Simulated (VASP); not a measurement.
# TiAgHg2 (P4mm) in VASP: single point with PBEsol

Aim: the single point of TiAgHg2 with PBEsol.

Everything below comes from runs of VASP 6.6.1. Logs are shortened: lines on timing, memory, paths and dates and some standing lists are left out, and cuts for length are marked.

## 1. The cell of the first run

The structure is tetragonal, space group P4mm (No. 99). The conventional cell has a = 4.111 Å, b = 4.111 Å, c = 4.266 Å, α = 90.00°, β = 90.00°, γ = 90.00°. Ti (site symmetry 4mm) has 8 Hg at 2.75 to 3.19 Å and 4 Ag at 2.91 Å within 3.6 Å. Within 3.6 Å of Ag (site symmetry 4mm) lie 8 Hg at 2.74 to 3.20 Å and 4 Ti at 2.91 Å. Hg (site symmetry 2mm) has 4 Ag at 2.74 to 3.20 Å and 4 Ti at 2.75 to 3.19 Å and 4 Hg at 2.91 Å within 3.6 Å.

## 2. Single point, PBEsol (strained and its atoms moved)

INCAR

```
SYSTEM = TiAgHg2
ALGO     = Normal         ! electronic algorithm
EDIFF    = 1E-7           ! SCF threshold, eV
ENCUT    = 520            ! plane-wave cutoff, eV
GGA      = PS             ! functional
ISIF     = 2              ! what is computed and relaxed
ISMEAR   = 0              ! smearing method
LASPH    = .True.         ! aspherical terms in the spheres
LCHARG   = .False.        ! write CHGCAR
LREAL    = .False.        ! projectors in reciprocal space
LWAVE    = .False.        ! write WAVECAR
NBANDS   = 32             ! bands
NELM     = 100            ! most SCF steps
PREC     = Accurate       ! precision mode
SIGMA    = 0.1            ! smearing width, eV
```

KPOINTS

```
k-points
0
Gamma
  10 10 10
  0 0 0
```

POSCAR

```
TiAgHg2
1.0
    4.1113220000      0.0000000000      0.0000000000
    0.0000000000      4.1113220000      0.0000000000
    0.0000000000      0.0000000000      4.2657608000
Ti Ag Hg
1 1 2
Direct
    0.5000000000      0.5000000000      0.0361118399
    0.0000000000      0.0000000000      0.0377704773
    0.0000000000      0.5000000000      0.4630588414
    0.5000000000      0.0000000000      0.4630588414
```

Potentials or basis: VASP PAW PBE potentials, release 64 (Ti_sv, Ag, Hg).

Started as:

```sh
$ cat potpaw_PBE.64/Ti_sv/POTCAR potpaw_PBE.64/Ag/POTCAR potpaw_PBE.64/Hg/POTCAR > POTCAR
$ mpirun -np 1 vasp_std > vasp.out
```

OUTCAR:

```text
SYSTEM = TiAgHg2
   EDIFF = 1E-7
   ENCUT = 520
   GGA = PS
   ISIF = 2
   ISMEAR = 0
   LASPH = .True.
   LREAL = .False.
   NELM = 100
   PREC = Accurate

 ion  position               nearest neighbor table
   1  0.500  0.500  0.036-   3 2.75   4 2.75   4 2.75   3 2.75   2 2.91   2 2.91   2 2.91   2 2.91
                             3 3.19   4 3.19   3 3.19   4 3.19
   2  0.000  0.000  0.038-   3 2.74   4 2.74   3 2.74   4 2.74   1 2.91   1 2.91   1 2.91   1 2.91
                             3 3.20   4 3.20   4 3.20   3 3.20
   3  0.000  0.500  0.463-   2 2.74   2 2.74   1 2.75   1 2.75   4 2.91   4 2.91   4 2.91   4 2.91
                             1 3.19   1 3.19   2 3.20   2 3.20
   4  0.500  0.000  0.463-   2 2.74   2 2.74   1 2.75   1 2.75   3 2.91   3 2.91   3 2.91   3 2.91
                             1 3.19   1 3.19   2 3.20   2 3.20

  LATTYP: Found a simple tetragonal cell.
 ALAT       =     4.1113220000
 C/A-ratio  =     1.0375642676

  Lattice vectors:

 A1 = (   4.1113220000,   0.0000000000,   0.0000000000)
 A2 = (   0.0000000000,   4.1113220000,   0.0000000000)
 A3 = (   0.0000000000,   0.0000000000,   4.2657608000)

Analysis of symmetry for initial positions (statically):
=====================================================================
 Subroutine PRICEL returns:
 Original cell was already a primitive cell.

 Routine SETGRP: Setting up the symmetry group for a
 simple tetragonal supercell.

 Subroutine GETGRP returns: Found  8 space group operations
 (whereof  8 operations were pure point group operations)
 out of a pool of 16 trial point group operations.

The static configuration has the point symmetry C_4v.

Analysis of symmetry for dynamics (positions and initial velocities):
=====================================================================
 Subroutine PRICEL returns:
 Original cell was already a primitive cell.

 Routine SETGRP: Setting up the symmetry group for a
 simple tetragonal supercell.

 Subroutine GETGRP returns: Found  8 space group operations
 (whereof  8 operations were pure point group operations)
 out of a pool of 16 trial point group operations.

The dynamic configuration has the point symmetry C_4v.

 Subroutine INISYM returns: Found  8 space group operations
 (whereof  8 operations are pure point group operations),
 and found     1 'primitive' translations

----------------------------------------------------------------------------------------

                                     Primitive cell

  volume of cell :      72.1040

  direct lattice vectors                    reciprocal lattice vectors
     4.111322000  0.000000000  0.000000000     0.243230766  0.000000000  0.000000000
     0.000000000  4.111322000  0.000000000     0.000000000  0.243230766  0.000000000
     0.000000000  0.000000000  4.265760800     0.000000000  0.000000000  0.234424771

  length of vectors
     4.111322000  4.111322000  4.265760800     0.243230766  0.243230766  0.234424771

  position of ions in fractional coordinates (direct lattice)
     0.500000000  0.500000000  0.036111840
     0.000000000  0.000000000  0.037770477
     0.000000000  0.500000000  0.463058841
     0.500000000  0.000000000  0.463058841

  ion indices of the primitive-cell ions
   primitive index   ion index
                 1           1
                 2           2
                 3           3
                 4           4

----------------------------------------------------------------------------------------

 KPOINTS: k-points

Automatic generation of k-mesh.
 Grid dimensions read from file:
 generate k-points for:   10   10   10

 Generating k-lattice:

  Cartesian coordinates                     Fractional coordinates (reciprocal lattice)
     0.024323077  0.000000000  0.000000000     0.100000000  0.000000000  0.000000000
     0.000000000  0.024323077  0.000000000     0.000000000  0.100000000  0.000000000
     0.000000000  0.000000000  0.023442477     0.000000000  0.000000000  0.100000000

  Length of vectors
     0.024323077  0.024323077  0.023442477

  Shift w.r.t. Gamma in fractional coordinates (k-lattice)
     0.000000000  0.000000000  0.000000000

 Subroutine IBZKPT returns following result:
 ===========================================

 Found    126 irreducible k-points:

 Following reciprocal coordinates:
            Coordinates               Weight
  0.000000  0.000000  0.000000      1.000000
  0.100000  0.000000  0.000000      4.000000
  0.200000  0.000000  0.000000      4.000000
  0.300000  0.000000  0.000000      4.000000
  0.400000  0.000000  0.000000      4.000000
  0.500000  0.000000  0.000000      2.000000
[... 16 lines left out ...]
  0.100000  0.000000  0.100000      8.000000
  0.200000  0.000000  0.100000      8.000000
 [... further k-points ...]
   k-points           NKPTS =    126   k-points in BZ     NKDIM =    126   number of bands    NBANDS=     32
   number of dos      NEDOS =    301   number of ions     NIONS =      4
   total plane-waves  NPLWV =  32768
   dimension x,y,z NGX =    32 NGY =   32 NGZ =   32
   dimension x,y,z NGXF=    64 NGYF=   64 NGZF=   64
   ions per type =               1   1   2
   NGX,Y,Z   is equivalent  to a cutoff of  12.94, 12.94, 12.47 a.u.
   NGXF,Y,Z  is equivalent  to a cutoff of  25.88, 25.88, 24.94 a.u.
 SYSTEM =  TiAgHg2
   PREC   = accura    normal or accurate (medium, high low for compatibility)
   ISTART =      0    job   : 0-new  1-cont  2-samecut
   ICHARG =      2    charge: 1-file 2-atom 10-const
   ISPIN  =      1    spin polarized calculation?
   LNONCOLLINEAR =      F non collinear calculations
   LSORBIT =      F    spin-orbit coupling
   LASPH  =      T    aspherical Exc in radial PAW
   ENCUT  =  520.0 eV  38.22 Ry    6.18 a.u.   7.64  7.64  7.93*2*pi/ulx,y,z
   NELM   =    100;   NELMIN=  2; NELMDL= -5     # of ELM steps
   EDIFF  = 0.1E-06   stopping-criterion for ELM
   LREAL  =      F    real-space projection
   EDIFFG = 0.1E-05   stopping-criterion for IOM
   NSW    =      0    number of steps for IOM
   IBRION =     -1    ionic relax: 0-MD 1-quasi-New 2-CG
   NFREE  =      0    steps in history (QN), initial steepest desc. (CG)
   ISIF   =      2    stress and relaxation
   ISYM   =      2    0-nonsym 1-usesym 2-fastsym
   POTIM  = 0.5000    time-step for ionic-motion
   TEBEG  =    0.0;   TEEND  =   0.0 temperature during run
   PSTRESS=    0.0 pullay stress
   NELECT =      47.0000    total number of electrons
   NUPDOWN=      -1.0000    fix difference up-down
   EMIN   =  10.00;   EMAX   =-10.00  energy-range for DOS
   EFERMI =   0.00;   METHOD = LEGACY
   ISMEAR =     0;   SIGMA  =   0.10  broadening in eV -4-tet -1-fermi 0-gaus
   EFERMI_NEDOS =   21; number of points for ismear=-14 and -15
   IALGO  =     38    algorithm
   IMIX   =      4    mixing-type and parameters
     AMIX     =   0.40;   BMIX     =  1.00
     AMIX_MAG =   1.60;   BMIX_MAG =  1.00
  volume/ion in A,a.u.               =      18.03       121.65
  Fermi-wavevector in a.u.,A,eV,Ry     =   1.419453  2.682377 27.413648  2.014846
  Thomas-Fermi vector in A             =   2.540472
   LORBIT       =      0    0 simple, 1 ext, 2 COOP (PROOUT), +10 PAW based schemes
   GGA     = PS    functional components
   LHFCALC =     F    Hartree Fock is set to
   AEXX    =    0.0000 exact exchange contribution
   IVDW    =     0    specifies the selected vdW correction
   LEPSILON=     F    determine dielectric tensor
   LRPA    =     F    only Hartree local field effects (RPA)
 non-spin polarized calculation
 Gauss-broadening in eV      SIGMA  =   0.10
  energy-cutoff  :      520.00
  volume of cell :       72.10
 maximum number of plane-waves:      1968
 NGX is ok and might be reduce to    32
   NGX = 15   NGY = 15   NGZ = 15

 number of electron      46.9999999 magnetization

 Free energy of the ion-electron system (eV)
  ---------------------------------------------------
  ext. energy  EPLUGINS =         0.00000000
  ---------------------------------------------------
  free energy    TOTEN  =       -12.00358264 eV

  energy without entropy =      -11.98042853  energy(sigma->0) =      -11.99200559

 E-fermi :   6.4657     XC(G=0): -12.1507

 val. band max:        6.4629144051   @ k =   0.5000   0.4000   0.2000
 cond. band min:       6.4733106211   @ k =   0.5000   0.2000   0.3000
 fundamental gap:      0.0103962160
 Fermi energy:         6.4657008110

 k-point     1 :       0.0000    0.0000    0.0000
  band No.  band energies     occupation
      1     -50.6457      2.00000
      2     -27.0193      2.00000
      3     -27.0131      2.00000
      4     -27.0131      2.00000
      5      -3.4542      2.00000
      6      -2.4916      2.00000
[... 24 lines left out ...]
     31      13.8387      0.00000
     32      14.8931      0.00000

 k-point     2 :       0.1000    0.0000    0.0000
  band No.  band energies     occupation
      1     -50.6457      2.00000
      2     -27.0194      2.00000
      3     -27.0143      2.00000
      4     -27.0132      2.00000
      5      -3.3431      2.00000
      6      -2.4391      2.00000
[... 24 lines left out ...]
     31      14.1361      0.00000
     32      14.8055      0.00000

 k-point     3 :       0.2000    0.0000    0.0000
  band No.  band energies     occupation
      1     -50.6456      2.00000
      2     -27.0195      2.00000
      3     -27.0174      2.00000
      4     -27.0134      2.00000
      5      -3.0166      2.00000
      6      -2.2835      2.00000
[... 24 lines left out ...]
     31      14.3744      0.00000
     32      14.7477      0.00000

 k-point     4 :       0.3000    0.0000    0.0000
  band No.  band energies     occupation
      1     -50.6454      2.00000
      2     -27.0212      2.00000
      3     -27.0196      2.00000
      4     -27.0136      2.00000
      5      -2.5052      2.00000
      6      -2.0308      2.00000
[... 24 lines left out ...]
     31      13.5887      0.00000
     32      14.0233      0.00000

 k-point     5 :       0.4000    0.0000    0.0000
  band No.  band energies     occupation
      1     -50.6453      2.00000
      2     -27.0242      2.00000
      3     -27.0196      2.00000
      4     -27.0138      2.00000
      5      -1.9342      2.00000
      6      -1.7033      2.00000
[... 584 lines left out ...]
     31      12.9872      0.00000
     32      14.2235      0.00000

 k-point    22 :       0.0000    0.0000    0.1000
  band No.  band energies     occupation
      1     -50.6457      2.00000
      2     -27.0203      2.00000
      3     -27.0132      2.00000
      4     -27.0132      2.00000
      5      -3.3922      2.00000
      6      -2.4850      2.00000
[... 24 lines left out ...]
     31      13.8510      0.00000
     32      14.8045      0.00000

 k-point    23 :       0.1000    0.0000    0.1000
  band No.  band energies     occupation
      1     -50.6457      2.00000
      2     -27.0203      2.00000
      3     -27.0144      2.00000
      4     -27.0133      2.00000
      5      -3.2824      2.00000
      6      -2.4329      2.00000
[... 24 lines left out ...]
     31      14.1088      0.00000
     32      14.4607      0.00000

 k-point    24 :       0.2000    0.0000    0.1000
  band No.  band energies     occupation
      1     -50.6455      2.00000
      2     -27.0203      2.00000
      3     -27.0173      2.00000
      4     -27.0135      2.00000
      5      -2.9603      2.00000
      6      -2.2782      2.00000
[... 24 lines left out ...]
     31      13.6036      0.00000
     32      14.9743      0.00000

 [... further k-points ...]
[... 5 lines left out ...]
  --------------------------------------------------------------------------------------
  -------------------------------------------------------------------------------------
  Total        5.1849078      5.1849078      2.3851062      0.0000000      0.0000000      0.0000000
  in kB      115.2105210    115.2105210     52.9979200      0.0000000      0.0000000      0.0000000
  external PRESSURE =      94.4729873 kB  Pullay stress =       0.0000000 kB

 VOLUME and BASIS-vectors are now :
 -----------------------------------------------------------------------------
  energy-cutoff  :      520.00
  volume of cell :       72.10
      direct lattice vectors                 reciprocal lattice vectors
     4.111322000  0.000000000  0.000000000     0.243230766  0.000000000  0.000000000
     0.000000000  4.111322000  0.000000000     0.000000000  0.243230766  0.000000000
     0.000000000  0.000000000  4.265760800     0.000000000  0.000000000  0.234424771

 POSITION                                       TOTAL-FORCE (eV/Angst)
 -----------------------------------------------------------------------------------
      2.05566      2.05566      0.15404         0.000000      0.000000     -1.717643
      0.00000      0.00000      0.16112         0.000000     -0.000000     -1.900517
      0.00000      2.05566      1.97530        -0.000000     -0.000000      1.809080
      2.05566      0.00000      1.97530         0.000000     -0.000000      1.809080
 -----------------------------------------------------------------------------------
    total drift:                                0.000000      0.000000      0.000293

  FREE ENERGIE OF THE ION-ELECTRON SYSTEM (eV)
  ---------------------------------------------------
  free  energy   TOTEN  =       -12.0035826400 eV

  energy  without entropy=      -11.9804285349  energy(sigma->0) =      -11.99200559
```

Run time: 2.9 min. Hardware: 1 thread of Intel Xeon Platinum 8259CL at 2.50GHz (Skylake/Cascade Lake), shared host; peak memory 0.39 GiB.

Results:

| Quantity | Value |
| --- | --- |
| Free energy | -12.0036 eV |
| Pressure | 9.4 GPa |
| Largest force | 1.901 eV/Å |
| Band gap on the k mesh | zero (an odd number of electrons rules out a gap without spin polarisation) |

Forces in eV/Å, atoms in the order of the input:
```
Ti   0.000  0.000 -1.718
Ag   0.000  0.000 -1.901
Hg   0.000  0.000  1.809
Hg   0.000  0.000  1.809
```

Levels at points of the mesh, in eV from the Fermi level:
| k point | band 21 | band 22 | band 23 | band 24 | band 25 | band 26 |
| --- | --- | --- | --- | --- | --- | --- |
| (0.00, 0.00, 0.00) | -0.29 | -0.09 | 0.34 | 0.34 | 0.66 | 1.38 |
| (0.50, 0.00, 0.00) | -3.95 | -0.35 | -0.13 | -0.08 | 0.98 | 1.20 |
| (0.50, 0.50, 0.00) | -3.12 | -3.12 | -2.84 | 0.24 | 0.24 | 1.03 |
| (0.00, 0.00, 0.50) | -4.19 | -0.28 | -0.28 | 0.10 | 0.89 | 1.43 |
| (0.50, 0.00, 0.50) | -3.06 | -2.16 | -1.63 | 0.20 | 0.26 | 0.91 |
| (0.50, 0.50, 0.50) | -1.85 | -1.77 | -1.77 | -0.99 | -0.99 | -0.31 |

Caveat: the cell differs from its parent crystal (strained and its atoms moved); the cell stands under pressure; the PAW data sets were made with another functional, which shifts forces and pressure a little; spin-orbit coupling is left out, which moves the levels of the heavy elements.
